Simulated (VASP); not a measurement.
Runs of VASP 6.6.1 on CaC2. The structure is tetragonal, space group I4/mmm (No. 139). The conventional cell has a = 3.762 Å, b = 3.762 Å, c = 6.282 Å, α = 90.00°, β = 90.00°, γ = 90.00°. Around Ca (site symmetry 4/mmm) lie 10 C at 2.51 to 2.73 Å. C (site symmetry 4mm) has 1 C at 1.25 Å as nearest neighbours. The cell comes from a database or a generator and needn't be the stable form of this composition.

```csv
task,cell,gap on the mesh (eV),pressure (GPa),largest force (eV/Å)
relaxation of cell and atoms,relaxed,0.86,0.0,-
relaxation of shape and atoms at fixed volume,atoms relaxed at fixed volume from: a relaxed cell with its volume scaled by 1.04,1.03,-2.4,-
relaxation of shape and atoms at fixed volume,atoms relaxed at fixed volume from: a relaxed cell with its volume scaled by 0.98,(a),1.4,0.01
relaxation of shape and atoms at fixed volume,atoms relaxed at fixed volume from: a relaxed cell with its volume scaled by 0.96,(b),2.9,-
relaxation of shape and atoms at fixed volume,atoms relaxed at fixed volume from: a relaxed cell with its volume scaled by 0.94,0.57,4.7,-
relaxation of shape and atoms at fixed volume,atoms relaxed at fixed volume,0.86,0.0,-
relaxation of shape and atoms at fixed volume,atoms relaxed at fixed volume from: a relaxed cell with its volume scaled by 1.02,0.95,-1.2,0.01
```

Alike in all rows: level LDA; potentials or basis VASP PAW LDA potentials, release 64 (Ca_sv, C); no spin polarisation; k mesh 10 × 10 × 10; cutoff (eV) 600; smearing gaussian 0.03 eV.

Problem. Fill in the values left out.

Solution. (a) 0.77; (b) 0.67.


A k mesh can miss the band edges.

Wall-clock times with 3 atoms in the input: LDA cell relaxation, 76 s; LDA relaxation (6 runs), 69 s to 4.2 min each. They ran on one MPI rank of Intel Xeon 6975P-C (Granite Rapids). Launch command: `mpirun -np 1 vasp_std > vasp.out`. Each time covers all that its run computed. The hosts were shared with other jobs, which can slow a run.
